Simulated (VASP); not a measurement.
# Ta2Co (I4/mcm) in VASP: single point with r2SCAN

Aim: the single point of Ta2Co with r2SCAN.

All numbers are computed with VASP 6.6.1; they aren't measurements. Logs are shortened: lines on timing, memory, paths and dates and some standing lists are left out, and cuts for length are marked.

### Step 1. The cell of the first run

The structure is tetragonal, space group I4/mcm (No. 140). The conventional cell has a = 6.116 Å, b = 6.116 Å, c = 4.969 Å, α = 90.00°, β = 90.00°, γ = 90.00°. Within 3.4 Å of Ta (site symmetry m2m) lie 4 Co at 2.61 Å and 11 Ta at 2.77 to 3.25 Å. Co (site symmetry 422) has 2 Co at 2.48 Å and 8 Ta at 2.61 Å within 3.3 Å.

### Step 2. Single point, r2SCAN

Contents of POSCAR:

```
Ta2Co
1.0
   -3.0580000000      3.0580000000      2.4845000000
    3.0580000000     -3.0580000000      2.4845000000
    3.0580000000      3.0580000000     -2.4845000000
Ta Co
4 2
Direct
    0.6602000000      0.1602000000      0.8204000000
    0.1602000000      0.3398000000      0.5000000000
    0.3398000000      0.8398000000      0.1796000000
    0.8398000000      0.6602000000      0.5000000000
    0.2500000000      0.2500000000      0.0000000000
    0.7500000000      0.7500000000      0.0000000000
```

Contents of INCAR.step1:

```
  PREC = Accurate
  ENCUT = 660
  ISMEAR = -1
  SIGMA = 0.05
  LREAL = F
  LASPH = T
  NELM = 120
  NBANDS = 40
  GGA = PE
  ALGO = Normal
  EDIFF = 1E-5
  LWAVE = T
  LCHARG = F
  GGA_COMPAT = F
```

Contents of INCAR.step2:

```
  PREC = Accurate
  ENCUT = 660
  EDIFF = 1E-6
  ISMEAR = -1
  SIGMA = 0.05
  LREAL = F
  LASPH = T
  NELM = 120
  ALGO = Normal
  ISIF = 2
  LWAVE = F
  LCHARG = T
  METAGGA = R2SCAN
  LMIXTAU = T
  LELF = T
  LVHAR = T
  NBANDS = 40
  ISTART = 1
  GGA_COMPAT = F
```

Contents of KPOINTS:

```
regular mesh
0
Gamma
  7 7 7
```

Potentials or basis: VASP PAW PBE potentials, release 64 (Ta_pv, Co).

The run is started by

```bash
$ cat potpaw_PBE.64/Ta_pv/POTCAR potpaw_PBE.64/Co/POTCAR > POTCAR
$ cp INCAR.step1 INCAR
$ mpirun -np 1 vasp_std > vasp.out
$ cp INCAR.step2 INCAR
$ mpirun -np 1 vasp_std > vasp.out
```

OUTCAR:

```text
PREC = Accurate
   ENCUT = 660
   EDIFF = 1E-6
   ISMEAR = -1
   LREAL = F
   LASPH = T
   NELM = 120
   ISIF = 2
   METAGGA = R2SCAN
   ISTART = 1

 ion  position               nearest neighbor table
   1  0.660  0.160  0.820-   5 2.61   6 2.61   5 2.61   6 2.61   3 2.77   3 2.93   3 2.93   4 3.16
                             2 3.16   2 3.16   4 3.16   4 3.25   2 3.25   2 3.25   4 3.25
   2  0.160  0.340  0.500-   6 2.61   5 2.61   5 2.61   6 2.61   4 2.77   4 2.93   4 2.93   3 3.16
                             1 3.16   1 3.16   3 3.16   1 3.25   3 3.25   1 3.25   3 3.25
   3  0.340  0.840  0.180-   5 2.61   6 2.61   5 2.61   6 2.61   1 2.77   1 2.93   1 2.93   2 3.16
                             4 3.16   4 3.16   2 3.16   4 3.25   2 3.25   4 3.25   2 3.25
   4  0.840  0.660  0.500-   5 2.61   6 2.61   6 2.61   5 2.61   2 2.77   2 2.93   2 2.93   3 3.16
                             1 3.16   1 3.16   3 3.16   1 3.25   3 3.25   3 3.25   1 3.25
   5  0.250  0.250  0.000-   6 2.48   6 2.48   4 2.61   2 2.61   4 2.61   2 2.61   1 2.61   3 2.61
                             3 2.61   1 2.61
   6  0.750  0.750  0.000-   5 2.48   5 2.48   2 2.61   4 2.61   2 2.61   4 2.61   3 2.61   1 2.61
                             1 2.61   3 2.61

  LATTYP: Found a body centered tetragonal cell.
 ALAT       =     6.1160000000
 C/A-ratio  =     0.8124591236

  Lattice vectors:

 A1 = (  -3.0580000000,   3.0580000000,   2.4845000000)
 A2 = (   3.0580000000,  -3.0580000000,   2.4845000000)
 A3 = (   3.0580000000,   3.0580000000,  -2.4845000000)

Analysis of symmetry for initial positions (statically):
=====================================================================
 Subroutine PRICEL returns:
 Original cell was already a primitive cell.

 Routine SETGRP: Setting up the symmetry group for a
 body centered tetragonal supercell.

 Subroutine GETGRP returns: Found 16 space group operations
 (whereof  8 operations were pure point group operations)
 out of a pool of 16 trial point group operations.

The static configuration has the point symmetry C_4h.
 The point group associated with its full space group is D_4h.

Analysis of symmetry for dynamics (positions and initial velocities):
=====================================================================
 Subroutine PRICEL returns:
 Original cell was already a primitive cell.

 Routine SETGRP: Setting up the symmetry group for a
 body centered tetragonal supercell.

 Subroutine GETGRP returns: Found 16 space group operations
 (whereof  8 operations were pure point group operations)
 out of a pool of 16 trial point group operations.

The dynamic configuration has the point symmetry C_4h.
 The point group associated with its full space group is D_4h.

 Subroutine INISYM returns: Found 16 space group operations
 (whereof  8 operations are pure point group operations),
 and found     1 'primitive' translations

----------------------------------------------------------------------------------------

                                     Primitive cell

  volume of cell :      92.9339

  direct lattice vectors                    reciprocal lattice vectors
    -3.058000000  3.058000000  2.484500000     0.000000000  0.163505559  0.201247736
     3.058000000 -3.058000000  2.484500000     0.163505559  0.000000000  0.201247736
     3.058000000  3.058000000 -2.484500000     0.163505559  0.163505559  0.000000000

  length of vectors
     4.987531278  4.987531278  4.987531278     0.259296585  0.259296585  0.231231779

  position of ions in fractional coordinates (direct lattice)
     0.660200000  0.160200000  0.820400000
     0.160200000  0.339800000  0.500000000
     0.339800000  0.839800000  0.179600000
     0.839800000  0.660200000  0.500000000
     0.250000000  0.250000000  0.000000000
     0.750000000  0.750000000  0.000000000

  ion indices of the primitive-cell ions
   primitive index   ion index
                 1           1
                 2           2
                 3           3
                 4           4
                 5           5
                 6           6

----------------------------------------------------------------------------------------

 KPOINTS: regular mesh

Automatic generation of k-mesh.
 Grid dimensions read from file:
 generate k-points for:    7    7    7

 Generating k-lattice:

  Cartesian coordinates                     Fractional coordinates (reciprocal lattice)
     0.000000000  0.023357937  0.028749677     0.142857143  0.000000000  0.000000000
     0.023357937  0.000000000  0.028749677     0.000000000  0.142857143  0.000000000
     0.023357937  0.023357937  0.000000000     0.000000000  0.000000000  0.142857143

  Length of vectors
     0.037042369  0.037042369  0.033033111

  Shift w.r.t. Gamma in fractional coordinates (k-lattice)
     0.000000000  0.000000000  0.000000000

 Subroutine IBZKPT returns following result:
 ===========================================

 Found     40 irreducible k-points:

 Following reciprocal coordinates:
            Coordinates               Weight
  0.000000  0.000000  0.000000      1.000000
  0.142857 -0.000000  0.000000      8.000000
  0.285714 -0.000000  0.000000      8.000000
  0.428571 -0.000000  0.000000      8.000000
  0.142857  0.142857  0.000000      8.000000
  0.285714  0.142857  0.000000     16.000000
[... 16 lines left out ...]
 -0.142857  0.285714  0.142857      8.000000
 -0.428571  0.428571  0.142857      8.000000
 [... further k-points ...]
   k-points           NKPTS =     40   k-points in BZ     NKDIM =     40   number of bands    NBANDS=     40
   number of dos      NEDOS =    301   number of ions     NIONS =      6
   total plane-waves  NPLWV =  74088
   dimension x,y,z NGX =    42 NGY =   42 NGZ =   42
   dimension x,y,z NGXF=    84 NGYF=   84 NGZF=   84
   ions per type =               4   2
   NGX,Y,Z   is equivalent  to a cutoff of  14.00, 14.00, 14.00 a.u.
   NGXF,Y,Z  is equivalent  to a cutoff of  28.00, 28.00, 28.00 a.u.
 SYSTEM =  unknown system
   PREC   = accura    normal or accurate (medium, high low for compatibility)
   ISTART =      1    job   : 0-new  1-cont  2-samecut
   ICHARG =      0    charge: 1-file 2-atom 10-const
   ISPIN  =      1    spin polarized calculation?
   LNONCOLLINEAR =      F non collinear calculations
   LSORBIT =      F    spin-orbit coupling
   LASPH  =      T    aspherical Exc in radial PAW
   ENCUT  =  660.0 eV  48.51 Ry    6.96 a.u.  10.45 10.45 10.45*2*pi/ulx,y,z
   NELM   =    120;   NELMIN=  2; NELMDL=  0     # of ELM steps
   EDIFF  = 0.1E-05   stopping-criterion for ELM
   LREAL  =      F    real-space projection
   EDIFFG = 0.1E-04   stopping-criterion for IOM
   NSW    =      0    number of steps for IOM
   IBRION =     -1    ionic relax: 0-MD 1-quasi-New 2-CG
   NFREE  =      0    steps in history (QN), initial steepest desc. (CG)
   ISIF   =      2    stress and relaxation
   ISYM   =      2    0-nonsym 1-usesym 2-fastsym
   POTIM  = 0.5000    time-step for ionic-motion
   TEBEG  =    0.0;   TEEND  =   0.0 temperature during run
   PSTRESS=    0.0 pullay stress
   NELECT =      62.0000    total number of electrons
   NUPDOWN=      -1.0000    fix difference up-down
   EMIN   =  10.00;   EMAX   =-10.00  energy-range for DOS
   EFERMI =   0.00;   METHOD = LEGACY
   ISMEAR =    -1;   SIGMA  =   0.05  broadening in eV -4-tet -1-fermi 0-gaus
   EFERMI_NEDOS =   21; number of points for ismear=-14 and -15
   IALGO  =     38    algorithm
   IMIX   =      4    mixing-type and parameters
     AMIX     =   0.40;   BMIX     =  1.00
     AMIX_MAG =   1.60;   BMIX_MAG =  1.00
  volume/ion in A,a.u.               =      15.49       104.52
  Fermi-wavevector in a.u.,A,eV,Ry     =   1.430477  2.703209 27.841100  2.046263
  Thomas-Fermi vector in A             =   2.550318
   LORBIT       =      0    0 simple, 1 ext, 2 COOP (PROOUT), +10 PAW based schemes
   METAGGA = R2SCAN    functional components
   LHFCALC =     F    Hartree Fock is set to
   AEXX    =    0.0000 exact exchange contribution
   IVDW    =     0    specifies the selected vdW correction
   LEPSILON=     F    determine dielectric tensor
   LRPA    =     F    only Hartree local field effects (RPA)
 non-spin polarized calculation
  energy-cutoff  :      660.00
  volume of cell :       92.93
 maximum number of plane-waves:      3623
 NGX is ok and might be reduce to    42
   NGX = 21   NGY = 21   NGZ = 21

 number of electron      61.9999997 magnetization

 Free energy of the ion-electron system (eV)
  ---------------------------------------------------
  ext. energy  EPLUGINS =         0.00000000
  ---------------------------------------------------
  free energy    TOTEN  =      -221.86721038 eV

  energy without entropy =     -221.82304607  energy(sigma->0) =     -221.84512822

 E-fermi :   6.7141     XC(G=0): -14.0292

 val. band max:        6.7092630731   @ k =   0.2857  -0.0000   0.0000
 cond. band min:       6.7177537763   @ k =  -0.4286   0.1429   0.0000
 fundamental gap:      0.0084907032
 Fermi energy:         6.7141134223

 k-point     1 :       0.0000    0.0000    0.0000
  band No.  band energies     occupation
      1     -28.9156      2.00000
      2     -28.8440      2.00000
      3     -28.7144      2.00000
      4     -28.7144      2.00000
      5     -28.6512      2.00000
      6     -28.6512      2.00000
[... 32 lines left out ...]
     39       8.8216      0.00000
     40      11.3549      0.00000

 k-point     2 :       0.1429   -0.0000    0.0000
  band No.  band energies     occupation
      1     -28.9388      2.00000
      2     -28.8552      2.00000
      3     -28.7575      2.00000
      4     -28.7228      2.00000
      5     -28.5972      2.00000
      6     -28.5954      2.00000
[... 32 lines left out ...]
     39       9.2015      0.00000
     40      11.2170      0.00000

 k-point     3 :       0.2857   -0.0000    0.0000
  band No.  band energies     occupation
      1     -28.9711      2.00000
      2     -28.9063      2.00000
      3     -28.7729      2.00000
      4     -28.6508      2.00000
      5     -28.5403      2.00000
      6     -28.5397      2.00000
[... 32 lines left out ...]
     39      10.0850      0.00000
     40      10.2932      0.00000

 k-point     4 :       0.4286   -0.0000    0.0000
  band No.  band energies     occupation
      1     -28.9762      2.00000
      2     -28.9528      2.00000
      3     -28.7143      2.00000
      4     -28.6000      2.00000
      5     -28.5498      2.00000
      6     -28.5391      2.00000
[... 32 lines left out ...]
     39      10.7440      0.00000
     40      10.7804      0.00000
[... 772 lines left out ...]
     39       9.5129      0.00000
     40      11.0417      0.00000

 k-point    23 :      -0.1429    0.2857    0.1429
  band No.  band energies     occupation
      1     -28.9255      2.00000
      2     -28.8669      2.00000
      3     -28.8315      2.00000
      4     -28.6423      2.00000
      5     -28.6159      2.00000
      6     -28.5558      2.00000
[... 32 lines left out ...]
     39       9.5010      0.00000
     40      11.0887      0.00000

 k-point    24 :      -0.4286    0.4286    0.1429
  band No.  band energies     occupation
      1     -28.9130      2.00000
      2     -28.8823      2.00000
      3     -28.7384      2.00000
      4     -28.6752      2.00000
      5     -28.6500      2.00000
      6     -28.5581      2.00000
[... 32 lines left out ...]
     39       9.7242      0.00000
     40      10.5974      0.00000

 [... further k-points ...]

------------------------ aborting loop because EDIFF is reached ----------------------------------------

  FORCE on cell =-STRESS in cart. coord.  units (eV):
  Direction    XX          YY          ZZ          XY          YZ          ZX
  --------------------------------------------------------------------------------------
  -------------------------------------------------------------------------------------
  Total       -1.6864528     -1.6864528     -1.1336733      0.0000000      0.0000000      0.0000000
  in kB      -29.0744033    -29.0744033    -19.5444999      0.0000000      0.0000000      0.0000000
  external PRESSURE =     -25.8977688 kB  Pullay stress =       0.0000000 kB

 VOLUME and BASIS-vectors are now :
 -----------------------------------------------------------------------------
  energy-cutoff  :      660.00
  volume of cell :       92.93
      direct lattice vectors                 reciprocal lattice vectors
    -3.058000000  3.058000000  2.484500000     0.000000000  0.163505559  0.201247736
     3.058000000 -3.058000000  2.484500000     0.163505559  0.000000000  0.201247736
     3.058000000  3.058000000 -2.484500000     0.163505559  0.163505559  0.000000000

 POSITION                                       TOTAL-FORCE (eV/Angst)
 -----------------------------------------------------------------------------------
      0.97978      4.03778      0.00000         0.204343      0.204343     -0.000000
      2.07822      0.97978      0.00000        -0.204343      0.204343      0.000000
      2.07822     -0.97978      2.48450        -0.204343     -0.204343      0.000000
      0.97978      2.07822      2.48450         0.204343     -0.204343      0.000000
      0.00000      0.00000      1.24225         0.000000      0.000000     -0.000000
      0.00000      0.00000      3.72675        -0.000000     -0.000000     -0.000000
 -----------------------------------------------------------------------------------
    total drift:                               -0.000000     -0.000000      0.000000

  FREE ENERGIE OF THE ION-ELECTRON SYSTEM (eV)
  ---------------------------------------------------
  free  energy   TOTEN  =      -221.8672103775 eV

  energy  without entropy=     -221.8230460718  energy(sigma->0) =     -221.84512822
```

Wall time 19 min (1 thread of Oxide Virtual Turin-like, shared host); peak memory 0.36 GiB.

Results:

- Free energy: -221.8672 eV
- Pressure: -2.6 GPa
- Largest force: 0.289 eV/Å
- Band gap on the k mesh: zero (bands 31 and 32 overlap by 0.68 eV)

Forces on the atoms (eV/Å):
```
Ta   0.204  0.204  0.000
Ta  -0.204  0.204  0.000
Ta  -0.204 -0.204  0.000
Ta   0.204 -0.204  0.000
Co   0.000  0.000  0.000
Co   0.000  0.000  0.000
```

Stress tensor (GPa, compression positive):
```
-2.91  0.00  0.00
 0.00 -2.91  0.00
 0.00  0.00 -1.95
```

Caveat: the PAW data sets were made with another functional, which shifts forces and pressure a little; spin-orbit coupling is left out, which moves the levels of the heavy elements; the run has no spin polarisation. Spin polarisation is off, so any magnetic state and its effect on volume and gap are missing.
